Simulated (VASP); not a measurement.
# A VASP study of YAlNi (SCAN): structure first, properties next

Aim: relax YAlNi with SCAN, compute its properties on that cell and hold them against experiment. The steps: full relaxation (SCAN), density, ELF and potential (SCAN), band structure (SCAN), density of states (SCAN), volume scan with SCAN and fit for SCAN. The start is a computed cell from the Materials Project.

Main program and level: VASP 6.6.1; SCAN, spin-polarised from a ferromagnetic start; plane waves and PAW (Y_sv, Al, Ni).

**Measured values to reproduce.**

“Influence of Anomalous Changes in the Crystal Structure on the Transport Properties of YbNi1−xCuxAl Series of Alloys” (2022, pmc:8911309) reports for YNiAl, hexagonal ZrNiAl type, by powder XRD, Rietveld (arc-melted nonmagnetic reference, 300 K): lattice constant a 7.0451 ± 0.0005 Å; lattice constant c 3.845 ± 0.0003 Å.

Report form: the programs' logs are mostly left out.

### Step 1. Set-up

Before any relaxation, the start is as follows. Symmetry: P-62m, No. 189, hexagonal system. Conventional cell: a = 6.938 Å, b = 6.938 Å, c = 3.888 Å, α = 90.00°, β = 90.00°, γ = 120.00°. Nearest to Y lie 5 Ni at 2.85 to 2.89 Å and 6 Al at 3.11 to 3.18 Å. Al has 4 Ni at 2.53 to 2.73 Å and 2 Al at 2.79 Å and 6 Y at 3.11 to 3.18 Å nearest. Ni has 3 Al at 2.73 Å and 6 Y at 2.85 Å nearest. Nearest to Ni lie 6 Al at 2.53 Å and 3 Y at 2.89 Å. Farther neighbours are not listed.

Structure file:

```
Y Al Ni
1.0
     6.93797    0.00000    0.00000
    -3.46899    6.00846    0.00000
     0.00000    0.00000    3.88789
Y Al Ni
3 3 3
Direct
  0.00000 0.58304 0.00000
  0.58304 0.00000 0.00000
  0.41696 0.41696 0.00000
  0.23254 0.00000 0.50000
  0.76746 0.76746 0.50000
  0.00000 0.23254 0.50000
  0.66667 0.33333 0.50000
  0.00000 0.00000 0.00000
  0.33333 0.66667 0.50000
```

### Step 2. Full relaxation (SCAN)

Properties are meant for the cell that this level of theory prefers, so cell and atoms are relaxed first (ISIF = 3) until forces and stress are small; EDIFFG sets the threshold. SCAN adds the kinetic-energy density; it is numerically more delicate than r2SCAN.

Input file INCAR:

```
SYSTEM = YAlNi
PREC = Accurate
ENCUT = 400
EDIFF = 1E-06
NELM = 100
ISMEAR = 1
SIGMA = 0.2
LREAL = .FALSE.
ALGO = Normal
METAGGA = SCAN
LASPH = .TRUE.
NBANDS = 51
ISPIN = 2
MAGMOM = 0 0 0 0 0 0 1 1 1
LMAXMIX = 4
LORBIT = 11
LWAVE = .FALSE.
LCHARG = .FALSE.
KPAR = 8
IBRION = 2
NSW = 60
ISIF = 3
EDIFFG = -0.01
```

Input file POSCAR:

```
YAlNi
1.0
    6.9379733548      0.0000000000      0.0000000000
   -3.4689866774      6.0084611760      0.0000000000
    0.0000000000      0.0000000000      3.8878894400
Y Al Ni
3 3 3
Direct
    0.0000000000      0.5830395100      0.0000000000
    0.5830395100      0.0000000000      0.0000000000
    0.4169604900      0.4169604900      0.0000000000
    0.2325446600      0.0000000000      0.5000000000
    0.7674553400      0.7674553400      0.5000000000
    0.0000000000      0.2325446600      0.5000000000
    0.6666666700      0.3333333300      0.5000000000
    0.0000000000      0.0000000000      0.0000000000
    0.3333333300      0.6666666700      0.5000000000
```

Input file KPOINTS:

```
Automatic mesh
0
Gamma
4 4 6
0 0 0
```

PAW data sets: Y_sv, Al and Ni (PBE family, release 64).

The run is started by

```sh
$ mpirun -np 8 vasp_std
```

Wall time 12 min (8 MPI ranks of AMD EPYC 9R45, shared host); peak memory 3.4 GiB.

The moments of the start collapse, so the state is non-magnetic; other starts or orders were not tried. The k-mesh is coarse for a metal. The PAW data sets were made with PBE, which is usual practice but a small mismatch for other functionals. The run keeps the 12 symmetry operations of its start, so it cannot find a distortion of lower symmetry.

Step by step:

```
step  energy less that of the first step (eV)  largest force (eV/Å)  pressure (GPa)  volume (Å³)
   1                                   0.0000                0.1212           -1.05       162.07
   2                                  -0.0102                0.0651            0.82       159.31
   3                                  -0.0110                0.0779            0.43       159.92
   4                                  -0.0110                0.0806            0.34       160.05
   5                                  -0.0141                0.0107            0.09       160.33
   6                                  -0.0143                0.0271            0.00       160.45
   7                                  -0.0143                0.0282            0.00       160.46
   8                                  -0.0146                0.0165           -0.01       160.48
   9                                  -0.0147                0.0143           -0.01       160.48
  10                                  -0.0148                0.0092           -0.01       160.49
```

```
conventional cell, symmetrised  before  after  change
                         a (Å)   6.938  6.951  +0.2 %
                         b (Å)   6.938  6.951  +0.2 %
                         c (Å)   3.888  3.835  -1.4 %
              volume (Å³/atom)   18.01  17.83  -1.0 %
```

Final coordinates:

```xyz
9
Lattice="6.9515 0.0000 0.0000 -3.4757 6.0202 0.0000 0.0000 0.0000 3.8350" Properties=species:S:1:pos:R:3 pbc="T T T"
Y    -2.0256    3.5085    0.0000
Y     4.0513    0.0000    0.0000
Y     1.4501    2.5117    0.0000
Al    1.6261    0.0000    1.9175
Al    2.6627    4.6120    1.9175
Al   -0.8130    1.4082    1.9175
Ni    3.4757    2.0067    1.9175
Ni    0.0000    0.0000    0.0000
Ni    0.0000    4.0134    1.9175
```

This step gave:

```
electrons                                         : 72
bands                                             : 51
irreducible k points                              : 16
symmetry operations                               : 12
free energy (TOTEN)                               : -160.8717 eV
energy at zero smearing                           : -160.8660 eV
Fermi energy                                      : 6.111 eV
pressure                                          : -0.007261 GPa
moment of the cell, from the last line of the log : -0.0238 μB
metallic                                          : yes
SCF cycles over all ionic steps                   : 120
```

Spin moment in the PAW sphere by atom:

```
atom  spin moment in the PAW sphere (μB)
  Y1                             -0.0020
  Y2                             -0.0020
  Y3                             -0.0020
 Al4                              0.0000
 Al5                              0.0000
 Al6                              0.0000
 Ni7                             -0.0020
 Ni8                             -0.0060
 Ni9                             -0.0020
```

It ends with a largest force of 0.009 eV/Å and a pressure of -0.01 GPa.

### Step 3. Density, ELF and potential (SCAN)

A single point on the relaxed cell gives a clean self-consistent state, with density, ELF and potential written out.

INCAR: that of step 2 with these lines changed.

```diff
@@ -17,7 +17,5 @@
 LWAVE = .FALSE.
-LCHARG = .FALSE.
-KPAR = 8
-IBRION = 2
-NSW = 60
-ISIF = 3
-EDIFFG = -0.01
+LCHARG = .TRUE.
+ISIF = 2
+LELF = .TRUE.
+LVHAR = .TRUE.
```

Input file POSCAR:

```
YAlNi
1.0
    6.9514877421      0.0000000000      0.0000000000
   -3.4757438711      6.0201649788      0.0000000000
    0.0000000000      0.0000000000      3.8350348198
Y Al Ni
3 3 3
Direct
    0.0000000000      0.5827912795      0.0000000000
    0.5827912795      0.0000000000      0.0000000000
    0.4172087205      0.4172087205      0.0000000000
    0.2339160133      0.0000000000      0.5000000000
    0.7660839867      0.7660839867      0.5000000000
    0.0000000000      0.2339160133      0.5000000000
    0.6666666700      0.3333333300      0.5000000000
    0.0000000000      0.0000000000      0.0000000000
    0.3333333300      0.6666666700      0.5000000000
```

KPOINTS is that of step 2.

The run is started by

```sh
$ mpirun -np 8 vasp_std
```

Run time: 2 min. Hardware: 8 MPI ranks; peak memory 1.3 GiB.

With spin, VASP writes an ELF for each channel.

This step gave:

* electronic steps: 25
* bands: 56
* free energy (TOTEN): -160.8697 eV
* energy at zero smearing: -160.8640 eV
* pressure: -0.01597 GPa
* moment of the cell, from the last line of the log: 0 μB

Valence electrons inside each PAW sphere by angular momentum. Sphere charges, by row:

```
atom  s (e)  p (e)  d (e)  f (e)  tot (e)
  Y1  2.228   6.41  1.008  0.041    9.686
  Y2  2.228   6.41  1.008  0.041    9.686
  Y3  2.228   6.41  1.008  0.041    9.686
 Al4  0.432  0.399      0      0    0.831
 Al5  0.432  0.399      0      0    0.831
 Al6  0.432  0.399      0      0    0.831
 Ni7  0.595  0.377  8.387      0     9.36
 Ni8  0.567  0.517  8.402      0    9.486
 Ni9  0.595  0.377  8.387      0     9.36
```

Electrostatic potential energy in the ac plane at fractional y = 0.000, with atoms of Y and Al and Ni within 0.2 Å of it. With pseudopotentials it is smooth inside the atoms' cores, unlike the true potential.

Ten even steps from '0' (-76 eV) to '9' (2 eV), each cell a mean:
```
0389999987667789961
6799999988777899987
9998889999888999999
9985237999999999999
9972005899999999999
9973016999999999999
9997568999999999999
8999999998878899998
2689999987777899974
0289999987666789950
```
Columns run along a (7.0 Å; values clipped at the 3rd and 97th percentile), rows up along c (3.8 Å). Atoms in or near the plane, at fractional coordinates: Y at (0.58, 0.00), Al at (0.23, 0.50), Ni at (0.00, 0.00).

ELF of up spins in the ac plane at fractional y = 0.000, with atoms of Y and Al and Ni within 0.2 Å of it. It is the smooth field of the valence electrons, not physical close to the nuclei.

Values, 6 rows by 16 columns, each cell a mean:
```
0.05 0.14 0.29 0.51 0.57 0.38 0.13 0.41 0.67 0.70 0.69 0.42 0.18 0.35 0.25 0.08
0.30 0.40 0.56 0.57 0.52 0.53 0.36 0.17 0.23 0.31 0.25 0.13 0.29 0.47 0.42 0.33
0.44 0.49 0.33 0.09 0.08 0.40 0.60 0.45 0.27 0.17 0.18 0.31 0.45 0.53 0.52 0.46
0.42 0.50 0.43 0.21 0.17 0.45 0.56 0.37 0.19 0.13 0.13 0.24 0.42 0.53 0.51 0.44
0.23 0.32 0.50 0.63 0.61 0.51 0.26 0.18 0.38 0.49 0.41 0.18 0.24 0.44 0.36 0.25
0.02 0.09 0.24 0.45 0.53 0.33 0.13 0.50 0.71 0.71 0.72 0.49 0.18 0.33 0.22 0.04
```
Columns run along a (7.0 Å), rows up along c (3.8 Å). Atoms in or near the plane, at fractional coordinates: Y at (0.58, 0.00), Al at (0.23, 0.50), Ni at (0.00, 0.00).

Valence density in the ac plane at fractional y = 0.000, with atoms of Y and Al and Ni within 0.2 Å of it. It is the smooth field of the valence electrons, not physical close to the nuclei.

Ten steps, logarithmic in the rise over the least value, from '_' (0 e/Å³) to '@' (12 e/Å³), each cell a mean:
```
@@##==::........--++######++::::--++%%
**==--::::......::==++**++--....::--++
::::::::::........::::--::......::::::
::::::..........................::::::
::::....____..::..................::::
::::::..____......................::::
::::::::........................::::::
==--::::::........--======::....::::--
%%**--::........::++**##**==::..::==##
@@%%==::........--**##%%##++::::--**@@
```
Columns run along a (7.0 Å), rows up along c (3.8 Å). Atoms in or near the plane, at fractional coordinates: Y at (0.58, 0.00), Al at (0.23, 0.50), Ni at (0.00, 0.00).

In this run the pressure is -0.02 GPa, small enough to go on.

### Step 4. Band structure (SCAN)

The mesh alone shows little of the dispersion and can miss band extrema, so KPOINTS_OPT adds a path through the symmetry points after the self-consistent cycle.

INCAR: that of step 3 with these lines changed.

```diff
@@ -11,3 +11,3 @@
 LASPH = .TRUE.
-NBANDS = 51
+NBANDS = 64
 ISPIN = 2
@@ -17,5 +17,3 @@
 LWAVE = .FALSE.
-LCHARG = .TRUE.
-ISIF = 2
-LELF = .TRUE.
-LVHAR = .TRUE.
+LCHARG = .FALSE.
+KPAR = 8
```

POSCAR is that of step 3.

KPOINTS is that of step 3.

Input file KPOINTS_OPT:

```
Line mode
12
Line-mode
Reciprocal
  0.00000000   0.00000000   0.00000000 GAMMA
  0.50000000   0.00000000   0.00000000 M

  0.50000000   0.00000000   0.00000000 M
  0.33333333   0.33333333   0.00000000 K

  0.33333333   0.33333333   0.00000000 K
  0.00000000   0.00000000   0.00000000 GAMMA

  0.00000000   0.00000000   0.00000000 GAMMA
  0.00000000   0.00000000   0.50000000 A

  0.00000000   0.00000000   0.50000000 A
  0.50000000   0.00000000   0.50000000 L

  0.50000000   0.00000000   0.50000000 L
  0.33333333   0.33333333   0.50000000 H

  0.33333333   0.33333333   0.50000000 H
  0.00000000   0.00000000   0.50000000 A

  0.50000000   0.00000000   0.50000000 L
  0.50000000   0.00000000   0.00000000 M

  0.33333333   0.33333333   0.00000000 K
  0.33333333   0.33333333   0.50000000 H
```

The run is started by

```sh
$ mpirun -np 8 vasp_std
```

Run time: 6.1 min. Hardware: 8 MPI ranks; peak memory 4.3 GiB; 49 min of CPU time.

This step gave:

* electronic steps: 22
* bands: 64
* Fermi energy: 6.110 eV
* pressure: 0.1072 GPa

Both spin channels agree. The electronic bands at the labelled points (eV, zero at the Fermi level; # counts the bands kept):

```
          point    #21    #22    #23    #24    #25    #26   #27   #28
              Γ  -1.40  -1.40   0.91   0.91   1.17   1.17  1.20  2.15
0.55 of the way  -0.88  -0.63   0.20   0.53   0.84   1.02  1.28  1.64
              M  -0.73  -0.05   0.10   0.35   0.35   1.05  1.20  1.44
0.55 of the way  -1.09   0.07   0.33   0.36   0.37   1.10  1.26  1.40
              K  -1.36   0.32   0.32   0.32   0.38   1.26  1.26  1.32
0.55 of the way  -0.95  -0.65   0.22   0.55   0.93   1.01  1.25  1.68
              Γ  -1.40  -1.40   0.91   0.91   1.17   1.17  1.20  2.15
0.55 of the way  -1.36  -1.18  -1.18   0.31   0.31   0.31  0.96  2.09
              A  -1.44  -1.44  -0.51  -0.51  -0.29  -0.29  0.77  1.85
0.45 of the way  -1.27  -1.23  -0.74  -0.67  -0.42  -0.16  0.33  2.05
              L  -1.16  -0.97  -0.75  -0.73  -0.52  -0.36  0.04  1.72
0.45 of the way  -1.15  -1.10  -0.80  -0.75  -0.49  -0.31  0.19  1.63
              H  -1.48  -0.92  -0.92  -0.80  -0.38  -0.38  0.42  1.57
0.45 of the way  -1.15  -1.15  -0.93  -0.68  -0.51  -0.01  0.11  1.94
              A  -1.44  -1.44  -0.51  -0.51  -0.29  -0.29  0.77  1.85
      jump to L  -1.16  -0.97  -0.75  -0.73  -0.52  -0.36  0.04  1.72
0.55 of the way  -1.26  -0.66  -0.42  -0.03   0.21   0.49  0.78  1.05
              M  -0.73  -0.05   0.10   0.35   0.35   1.05  1.20  1.44
      jump to K  -1.36   0.32   0.32   0.32   0.38   1.26  1.26  1.32
0.45 of the way  -1.51  -0.70  -0.24  -0.24   0.33   0.52  0.52  1.75
              H  -1.48  -0.92  -0.92  -0.80  -0.38  -0.38  0.42  1.57
```

Of the projections kept (Y, Al, Ni), the largest for each band there; the rest of the weight can lie on other orbitals:

```
point      #21      #22      #23      #24      #25      #26      #27     #28
    Γ  Ni 0.92  Ni 0.92   Y 0.77  Ni 0.37   Y 0.67   Y 0.67   Y 0.52  Y 0.68
    M  Ni 0.65  Ni 0.51  Ni 0.55  Ni 0.47   Y 0.40  Ni 0.50   Y 0.68  Y 0.61
    K  Ni 0.89   Y 0.44   Y 0.44   Y 0.39   Y 0.54   Y 0.52   Y 0.52  Y 0.55
    Γ  Ni 0.92  Ni 0.92   Y 0.77  Ni 0.37   Y 0.67   Y 0.67   Y 0.52  Y 0.68
    A  Ni 0.78  Ni 0.78  Ni 0.57  Ni 0.57  Ni 0.61  Ni 0.61   Y 0.76  Y 0.64
    L  Ni 0.82  Ni 0.66  Ni 0.47  Ni 0.66   Y 0.61   Y 0.65  Ni 0.55  Y 0.50
```

There is no gap at this level.

Of the bands kept, 6 cross the Fermi level on this path.

### Step 5. Density of states (SCAN)

A density of states needs more k-points than a total energy; ISMEAR = -5 takes tetrahedra, and LORBIT projects the states on the PAW spheres. The mesh is finer than in the run before.

INCAR: that of step 4 with these lines changed.

```diff
@@ -5,3 +5,3 @@
 NELM = 100
-ISMEAR = 1
+ISMEAR = -5
 SIGMA = 0.2
@@ -19 +19,2 @@
 KPAR = 8
+NEDOS = 2001
```

POSCAR is that of step 4.

Input file KPOINTS:

```
Automatic mesh
0
Gamma
6 6 9
0 0 0
```

The run is started by

```sh
$ mpirun -np 8 vasp_std
```

The job ended after 6.1 min (8 MPI ranks; peak memory 4.5 GiB).

With tetrahedra the forces and stress of a metal are not exact derivatives of the energy.

Numbers from this step:

* electronic steps: 26
* irreducible k points: 35
* free energy (TOTEN): -160.8610 eV
* Fermi energy: 6.071 eV
* pressure: -0.09015 GPa
* DOS at the Fermi level: 6.519 states/eV/cell

The density of states has structure finer than the step of the table below, so its rows give means over 0.5 eV, whole bins alone (the curve runs from -12.0 to 1.44 eV). Peaks (eV: height): total -4.95: 5.36, -2.79: 14.2, -1.98: 35.0, -1.80: 36.6; Ni d -1.80: 31.4; Y d -2.16: 1.56, -0.45: 1.18, 0.27: 1.45, 1.08: 1.73; Y p -2.16: 0.621, -1.80: 0.619, -0.09: 0.673, 0.27: 0.643; Ni p -1.53: 0.397, -0.45: 0.616, 0.27: 0.778, 1.08: 0.405.

States under -12.0 eV and over 1.4 eV are left out; both spin channels agree and are summed. Density of states against energy, zero at the Fermi level; means over each step; 7 of 9 lines; values in states/eV/cell:

```
energy (eV)   total     Ni d      Y d      Y p     Ni p     Al p     Ni s
       -9.0  1.5e-4        0        0        0        0        0   2.8e-5
       -8.5   0.468  0.00507  0.00177  0.00857  0.00273  0.00514   0.0724
       -8.0    1.35   0.0187  0.00871   0.0443   0.0183   0.0217    0.195
       -7.5   0.850  0.00970   0.0115   0.0318   0.0268   0.0153   0.0960
       -7.0   0.952   0.0105   0.0240   0.0372   0.0548   0.0167   0.0595
       -6.5    1.01   0.0126   0.0204   0.0395   0.0436   0.0186   0.0936
       -6.0    1.28   0.0337   0.0240   0.0719   0.0346   0.0273    0.156
       -5.5    2.31    0.115   0.0807    0.160   0.0758   0.0436    0.216
       -5.0    3.83    0.381    0.271    0.210    0.119   0.0555    0.237
       -4.5    1.28   0.0804   0.0645   0.0699   0.0318   0.0793    0.220
       -4.0    2.22    0.224    0.143    0.126   0.0634    0.131    0.337
       -3.5    4.53    0.814    0.444    0.271   0.0883    0.230    0.664
       -3.0    7.19     3.07    0.578    0.255    0.159    0.336    0.236
       -2.5    11.6     7.14    0.850    0.366    0.143    0.302    0.222
       -2.0    30.2     24.3     1.16    0.564    0.204    0.238    0.248
       -1.5    12.6     9.48    0.458    0.278    0.263    0.145    0.211
       -1.0    4.90     2.24    0.424    0.241    0.333    0.188    0.104
       -0.5    6.13     1.80    0.933    0.382    0.546    0.336   0.0565
        0.0    6.52     1.37     1.23    0.551    0.674    0.359   0.0503
        0.5    4.79    0.810     1.08    0.502    0.540    0.235   0.0173
        1.0    3.58    0.653     1.18    0.265    0.319   0.0887  0.00959
```

The finer mesh and the other smearing move the Fermi level by -0.04 eV from the 4×4×6 run, a small shift, which tests the Fermi level alone. Of the states within 0.3 eV of the Fermi level, the largest shares in the PAW spheres are Ni d 21 %, Y d 19 % and Ni p 10 %. The rest lies in smaller channels or between the spheres.

### Step 6. Volume scan with SCAN, volume scale 0.94

An equation of state needs energies on both sides of the minimum, all on one mesh and cutoff.

INCAR: that of step 5 with these lines changed.

```diff
@@ -5,3 +5,3 @@
 NELM = 100
-ISMEAR = -5
+ISMEAR = 1
 SIGMA = 0.2
@@ -11,3 +11,3 @@
 LASPH = .TRUE.
-NBANDS = 64
+NBANDS = 51
 ISPIN = 2
@@ -19,2 +19,2 @@
 KPAR = 8
-NEDOS = 2001
+ISIF = 2
```

POSCAR: that of step 5 with these lines changed.

```diff
@@ -2,5 +2,5 @@
 1.0
-    6.9514877421      0.0000000000      0.0000000000
-   -3.4757438711      6.0201649788      0.0000000000
-    0.0000000000      0.0000000000      3.8350348198
+    6.8095808271      0.0000000000      0.0000000000
+   -3.4047904136      5.8972699854      0.0000000000
+    0.0000000000      0.0000000000      3.7567468359
 Y Al Ni
```

Input file KPOINTS:

```
Automatic mesh
0
Gamma
4 4 6
0 0 0
```

The run is started by

```sh
$ mpirun -np 8 vasp_std
```

It took 2.1 min on 8 MPI ranks; peak memory 3.1 GiB.

The scan keeps the cell's shape and the fractional positions fixed.

Numbers from this step:

| Item | Value |
| --- | --- |
| electronic steps | 20 |
| bands | 51 |
| irreducible k points | 16 |
| free energy (TOTEN) | -160.6529 eV |
| energy at zero smearing | -160.6453 eV |
| Fermi energy | 6.641 eV |
| pressure | 7.373 GPa |

Force by atom:

```
atom  x (eV/Å)  y (eV/Å)  z (eV/Å)   size
  Y1     0.027    -0.047     0.000  0.055
  Y2    -0.055     0.000     0.000  0.055
  Y3     0.027     0.047     0.000  0.055
 Al4     0.104     0.000     0.000  0.104
 Al5    -0.052    -0.090     0.000  0.104
 Al6    -0.052     0.090     0.000  0.104
 Ni7     0.000     0.000     0.000  0.000
 Ni8     0.000     0.000     0.000  0.000
 Ni9     0.000     0.000     0.000  0.000
```

The pressure here is 7.37 GPa.

### Step 7. Volume scan with SCAN, volume scale 0.96

INCAR is that of step 6.

POSCAR: that of step 6 with these lines changed.

```diff
@@ -2,5 +2,5 @@
 1.0
-    6.8095808271      0.0000000000      0.0000000000
-   -3.4047904136      5.8972699854      0.0000000000
-    0.0000000000      0.0000000000      3.7567468359
+    6.8575372017      0.0000000000      0.0000000000
+   -3.4287686009      5.9388014241      0.0000000000
+    0.0000000000      0.0000000000      3.7832036712
 Y Al Ni
```

KPOINTS is that of step 6.

The run is started by

```sh
$ mpirun -np 8 vasp_std
```

It took 2.6 min on 8 MPI ranks; peak memory 3.1 GiB; 18 min of CPU time.

Numbers from this step:

- electronic steps: 26
- free energy (TOTEN): -160.7742 eV
- energy at zero smearing: -160.7673 eV
- Fermi energy: 6.457 eV
- pressure: 4.706 GPa
- moment of the cell, from the last line of the log: 0.0097 μB

Force by atom:

```
atom  x (eV/Å)  y (eV/Å)  z (eV/Å)    size
  Y1    0.0172   -0.0299    0.0000  0.0345
  Y2   -0.0345    0.0000    0.0000  0.0345
  Y3    0.0172    0.0299    0.0000  0.0345
 Al4    0.0637    0.0000    0.0000  0.0637
 Al5   -0.0318   -0.0552    0.0000  0.0637
 Al6   -0.0318    0.0552    0.0000  0.0637
 Ni7    0.0000    0.0000    0.0000  0.0000
 Ni8    0.0000    0.0000    0.0000  0.0000
 Ni9    0.0000    0.0000    0.0000  0.0000
```

The pressure falls from 7.37 to 4.71 GPa.

The run ends at a pressure of 4.71 GPa, with forces up to 0.064 eV/Å.

(Part 1 of 2 ends here.)

[Lines on the potential files, build, host, timing and source positions are cut from VASP's logs without a mark.]

[Logs are printed without paths, hosts, clocks, repeated set-up lines and the standing remarks that a program may print on its own settings, such as how far it seeks lower states.]

[Hosts, paths, dates, database ids (printed as entryN), source tags and the programs' standing remarks are cut or masked in the printed files.]

[A measured line is paired with the nearest computed mode of its activity, which favours agreement.]

[In band tables of VASP the shares of atoms and orbitals are scaled to a sum of 1 inside the atoms' spheres.]
